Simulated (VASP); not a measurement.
# TePd (P1) in VASP: notebook, part 2 of 2

VASP 6.6.1. The steps go on from the part before.

**3. Single point, PBEsol**

Input file INCAR:

```
PREC = Accurate
ENCUT = 500
EDIFF = 1E-6
ISMEAR = -1
SIGMA = 0.02
LREAL = F
LASPH = T
NELM = 120
ALGO = Normal
ISIF = 2
LWAVE = F
LCHARG = F
GGA = PS
NBANDS = 24
GGA_COMPAT = F
```

Input file KPOINTS:

```
regular mesh
0
Gamma
  3 3 2
```

Input file POSCAR:

```
TePd
1.0
    4.1521000000      0.0000000000      0.0000000000
   -2.0760500000      3.5958240000      0.0000000000
    0.0000000000      0.0000000000      5.6719000000
Te Pd
2 2
Direct
    0.3493784888      0.6761096933      0.2692439545
    0.6852392638      0.3413971717      0.7306848633
    0.0157884200     -0.0019027708      0.0000570994
    0.0156036297      0.0045607575      0.5012171733
```

Potentials or basis: VASP PAW PBE potentials, release 64 (Te, Pd).

Command:

```sh
> cat potpaw_PBE.64/Te/POTCAR potpaw_PBE.64/Pd/POTCAR > POTCAR
> mpirun -np 1 vasp_std > vasp.out
```

Wall time 22 s (1 thread of AMD EPYC (Zen 3), shared host); peak memory 0.16 GiB.

The run converged. Its results:

| Quantity | Value |
| --- | --- |
| Free energy | -20.2323 eV |
| Pressure | 0.2 GPa |
| Largest force | 0.040 eV/Å |
| Band gap on the k mesh | zero (bands 16 and 17 overlap by 1.14 eV) |

Forces on the atoms (eV/Å):
```
Te   0.004  0.000 -0.003
Te  -0.027  0.020  0.020
Pd  -0.001 -0.015  0.014
Pd   0.024 -0.005 -0.032
```

Stress tensor (GPa, compression positive):
```
 0.99  0.01 -0.12
 0.01  1.03  0.06
-0.12  0.06 -1.32
```

Levels at points of the mesh, in eV from the Fermi level:
```tsv
k point	band 13	band 14	band 15	band 16	band 17	band 18	band 19	band 20
(0.00, 0.00, 0.00)	-1.02	-0.98	-0.22	0.47	1.83	1.86	2.49	3.33
(0.00, 0.00, 0.50)	-1.84	-1.75	0.79	0.80	1.06	1.07	4.51	4.54
```

Caveat: the k points lie up to 0.58 Å⁻¹ apart, too coarse for converged energies and pressures of a metal; the PAW data sets were made with another functional, which shifts forces and pressure a little; spin-orbit coupling is left out, which moves the levels of the heavy elements.

**4. Single point, PBEsol**

Input file INCAR:

```
PREC = Accurate
ENCUT = 500
EDIFF = 1E-6
ISMEAR = -1
SIGMA = 0.02
LREAL = False
LASPH = True
NELM = 120
ALGO = Normal
ISIF = 2
LWAVE = False
LCHARG = True
GGA = PS
LELF = True
LVHAR = True
NBANDS = 24
GGA_COMPAT = False
```

Input file KPOINTS:

```
Automatic mesh
0
Gamma
  3 3 2
```

Input file POSCAR:

```
TePd
1.0
    4.1521000000      0.0000000000      0.0000000000
   -2.0760500000      3.5958240000      0.0000000000
    0.0000000000      0.0000000000      5.6719000000
Te Pd
2 2
Direct
    0.3475248443      0.6745588078      0.2694917769
    0.6861383088      0.3427671311      0.7330495252
    0.0165114036      0.0001216315     -0.0031707827
    0.0158352607      0.0027176711      0.5018324616
```

Potentials or basis: VASP PAW PBE potentials, release 64 (Te, Pd).

Command:

```sh
> cat potpaw_PBE.64/Te/POTCAR potpaw_PBE.64/Pd/POTCAR > POTCAR
> mpirun -np 1 vasp_std > vasp.out
```

OUTCAR:

```text
PREC = Accurate
   ENCUT = 500
   EDIFF = 1E-6
   ISMEAR = -1
   LREAL = False
   LASPH = True
   NELM = 120
   ISIF = 2
   GGA = PS

 ion  position               nearest neighbor table
   1  0.348  0.675  0.269-   4 2.71   4 2.74   4 2.75   3 2.82   3 2.86   3 2.88   2 3.55   2 3.56
                             2 3.57
   2  0.686  0.343  0.733-   4 2.71   4 2.74   4 2.74   3 2.80   3 2.84   3 2.85   1 3.55   1 3.56
                             1 3.57
   3  0.017  0.000  0.997-   2 2.80   4 2.81   1 2.82   2 2.84   2 2.85   1 2.86   4 2.86   1 2.88

[... 456 lines left out ...]
  --------------------------------------------------------------------------------------
  -------------------------------------------------------------------------------------
  Total        0.4916469      0.5095276     -0.6868632      0.0238923     -0.0158146     -0.0995180
  in kB        9.3018441      9.6401441    -12.9952923      0.4520374     -0.2992087     -1.8828568
  external PRESSURE =       1.9822320 kB  Pullay stress =       0.0000000 kB

 VOLUME and BASIS-vectors are now :
 -----------------------------------------------------------------------------
  energy-cutoff  :      500.00
  volume of cell :       84.68
      direct lattice vectors                 reciprocal lattice vectors
     4.152100000  0.000000000  0.000000000     0.240841984  0.139050187  0.000000000
    -2.076050000  3.595824000  0.000000000     0.000000000  0.278100374  0.000000000
     0.000000000  0.000000000  5.671900000     0.000000000  0.000000000  0.176307763

 POSITION                                       TOTAL-FORCE (eV/Angst)
 -----------------------------------------------------------------------------------
      0.04254      2.42559      1.52853         0.007836      0.010945      0.018177
      2.13731      1.23253      4.15778        -0.021062     -0.006705     -0.085008
      0.06830      0.00044      5.65392         0.015465     -0.033616      0.152758
      0.06011      0.00977      2.84634        -0.002240      0.029377     -0.085927
 -----------------------------------------------------------------------------------
    total drift:                               -0.000157      0.000275     -0.000021

  FREE ENERGIE OF THE ION-ELECTRON SYSTEM (eV)
  ---------------------------------------------------
  free  energy   TOTEN  =       -20.2299055284 eV

  energy  without entropy=      -20.2236174477  energy(sigma->0) =      -20.22676149
```

Run time: 27 s. Hardware: 1 thread of Intel Xeon 8481C, shared host; peak memory 0.19 GiB.

What came out:

```
Free energy            : -20.2299 eV
Pressure               : 0.2 GPa
Largest force          : 0.157 eV/Å
Band gap on the k mesh : zero (bands 16 and 17 overlap by 1.16 eV)
```

Forces on the atoms (eV/Å):
```
Te   0.008  0.011  0.018
Te  -0.021 -0.007 -0.085
Pd   0.015 -0.034  0.153
Pd  -0.002  0.029 -0.086
```

Stress tensor (GPa, compression positive):
```
 0.93  0.05 -0.19
 0.05  0.96 -0.03
-0.19 -0.03 -1.30
```

Levels at points of the mesh, in eV from the Fermi level:
| k point | band 13 | band 14 | band 15 | band 16 | band 17 | band 18 | band 19 | band 20 |
| --- | --- | --- | --- | --- | --- | --- | --- | --- |
| (0.00, 0.00, 0.00) | -1.03 | -0.97 | -0.22 | 0.49 | 1.83 | 1.86 | 2.47 | 3.34 |
| (0.00, 0.00, 0.50) | -1.87 | -1.72 | 0.80 | 0.80 | 1.05 | 1.07 | 4.48 | 4.56 |

Caveat: the k points lie up to 0.58 Å⁻¹ apart, too coarse for converged energies and pressures of a metal; the PAW data sets were made with another functional, which shifts forces and pressure a little; spin-orbit coupling is left out, which moves the levels of the heavy elements.

**5. Single point, PBEsol**

Input file INCAR:

```
ALGO = Normal
EDIFF = 1E-6
ENCUT = 500
GGA = PS
GGA_COMPAT = False
ISIF = 2
ISMEAR = -1
LASPH = True
LCHARG = False
LREAL = False
LWAVE = False
NBANDS = 24
NELM = 120
PREC = Accurate
SIGMA = 0.02
```

Input file KPOINTS:

```
k-points
0
Gamma
  3 3 2
```

Input file POSCAR:

```
TePd
1.0
    4.1521000000      0.0000000000      0.0000000000
   -2.0760500000      3.5958240000      0.0000000000
    0.0000000000      0.0000000000      5.6719000000
Te Pd
2 2
Direct
    0.3527619508      0.6841560717      0.2678185058
    0.6833257195      0.3380911811      0.7342685368
    0.0153580461      0.0006359122     -0.0034526949
    0.0145643484     -0.0027163585      0.5025687137
```

Potentials or basis: VASP PAW PBE potentials, release 64 (Te, Pd).

Command:

```sh
> cat potpaw_PBE.64/Te/POTCAR potpaw_PBE.64/Pd/POTCAR > POTCAR
> mpirun -np 1 vasp_std > vasp.out
```

OUTCAR:

```text
EDIFF = 1E-6
   ENCUT = 500
   GGA = PS
   ISIF = 2
   ISMEAR = -1
   LASPH = True
   LREAL = False
   NELM = 120
   PREC = Accurate

 ion  position               nearest neighbor table
   1  0.353  0.684  0.268-   4 2.69   4 2.73   4 2.81   3 2.81   3 2.84   3 2.90   2 3.54   2 3.58
                             2 3.59
   2  0.683  0.338  0.734-   4 2.71   4 2.74   4 2.75   3 2.81   3 2.83   3 2.83   1 3.54   1 3.58
                             1 3.59
   3  0.015  0.001  0.997-   4 2.80   2 2.81   1 2.81   2 2.83   2 2.83   1 2.84   4 2.87   1 2.90

   4  0.015  0.997  0.503-   1 2.69   2 2.71   1 2.73   2 2.74   2 2.75   3 2.80   1 2.81   3 2.87

  LATTYP: Found a hexagonal cell.
 ALAT       =     4.1521000000
 C/A-ratio  =     1.3660316466

  Lattice vectors:

 A1 = (   4.1521000000,   0.0000000000,   0.0000000000)
 A2 = (  -2.0760500000,   3.5958240000,   0.0000000000)
 A3 = (   0.0000000000,   0.0000000000,   5.6719000000)

Analysis of symmetry for initial positions (statically):
=====================================================================
 Subroutine PRICEL returns:
[... 159 lines left out ...]

 E-fermi :   8.9873     XC(G=0): -11.2810

 val. band max:        8.9739962368   @ k =   0.0000   0.3333   0.5000
 cond. band min:       9.0750245246   @ k =   0.3333  -0.0000   0.5000
 fundamental gap:      0.1010282878
 Fermi energy:         8.9872531419

 k-point     1 :       0.0000    0.0000    0.0000
  band No.  band energies     occupation
      1      -4.4815      2.00000
      2      -2.0299      2.00000
      3       2.5042      2.00000
      4       3.5170      2.00000
      5       3.5709      2.00000
      6       4.5418      2.00000
[... 259 lines left out ...]
     23      16.8450      0.00000
     24      17.1851      0.00000

------------------------ aborting loop because EDIFF is reached ----------------------------------------

  FORCE on cell =-STRESS in cart. coord.  units (eV):
  Direction    XX          YY          ZZ          XY          YZ          ZX
  --------------------------------------------------------------------------------------
  -------------------------------------------------------------------------------------
  Total        0.3624000      0.6310480     -0.6851587     -0.0044847      0.1997363     -0.0819096
  in kB        6.8565234     11.9392812    -12.9630421     -0.0848497      3.7789646     -1.5497108
  external PRESSURE =       1.9442541 kB  Pullay stress =       0.0000000 kB

 VOLUME and BASIS-vectors are now :
 -----------------------------------------------------------------------------
  energy-cutoff  :      500.00
  volume of cell :       84.68
      direct lattice vectors                 reciprocal lattice vectors
     4.152100000  0.000000000  0.000000000     0.240841984  0.139050187  0.000000000
    -2.076050000  3.595824000  0.000000000     0.000000000  0.278100374  0.000000000
     0.000000000  0.000000000  5.671900000     0.000000000  0.000000000  0.176307763

 POSITION                                       TOTAL-FORCE (eV/Angst)
 -----------------------------------------------------------------------------------
      0.04436      2.46010      1.51904         0.026976     -0.060571      0.063365
      2.13534      1.21572      4.16470        -0.009315      0.009116     -0.135024
      0.06245      0.00229      5.65232         0.026745     -0.074840      0.153678
     -2.00994      3.58606      2.85052        -0.044406      0.126295     -0.082018
 -----------------------------------------------------------------------------------
    total drift:                               -0.000087      0.000086     -0.000021

  FREE ENERGIE OF THE ION-ELECTRON SYSTEM (eV)
  ---------------------------------------------------
  free  energy   TOTEN  =       -20.2251964759 eV

  energy  without entropy=      -20.2191309386  energy(sigma->0) =      -20.22216371
```

It took 30 s on 1 thread of Intel Xeon 8481C, shared host; peak memory 0.19 GiB.

Results:

```
Free energy            : -20.2252 eV
Pressure               : 0.2 GPa
Largest force          : 0.173 eV/Å
Band gap on the k mesh : zero (bands 16 and 17 overlap by 1.18 eV)
```

Forces in eV/Å, atoms in the order of the input:
```
Te   0.027 -0.061  0.063
Te  -0.009  0.009 -0.135
Pd   0.027 -0.075  0.154
Pd  -0.044  0.126 -0.082
```

Levels at points of the mesh, in eV from the Fermi level:
| k point | band 14 | band 15 | band 16 | band 17 | band 18 | band 19 |
| --- | --- | --- | --- | --- | --- | --- |
| (0.00, 0.00, 0.00) | -0.92 | -0.23 | 0.51 | 1.77 | 1.91 | 2.47 |
| (0.00, 0.00, 0.50) | -1.72 | 0.81 | 0.82 | 1.04 | 1.06 | 4.47 |

Caveat: the k points lie up to 0.58 Å⁻¹ apart, too coarse for converged energies and pressures of a metal; the PAW data sets were made with another functional, which shifts forces and pressure a little; spin-orbit coupling is left out, which moves the levels of the heavy elements.

**6. The runs side by side**

| cell | gap on the mesh (eV) | pressure (GPa) | largest force (eV/Å) |
| --- | --- | --- | --- |
| as given, atomic positions A | none | 0.2 | 0.12 |
| as given, atomic positions B | none | 0.2 | 0.04 |
| as given, atomic positions C | none | 0.2 | 0.16 |
| as given, atomic positions D | none | 0.2 | 0.17 |

Alike in all rows: task single point; level PBEsol; potentials or basis VASP PAW PBE potentials, release 64 (Te, Pd); no spin polarisation; k mesh 3 × 3 × 2; cutoff (eV) 500; smearing fermi-dirac 0.02 eV.

Caveats: all runs use coarse meshes; the PAW data sets were made with another functional, which shifts forces and pressure a little; spin-orbit coupling is left out, which moves the levels of the heavy elements.

Absolute energies hang on the potentials; compare differences alone.

The gap in the log of VASP goes by the Fermi energy; the results here count the filled bands.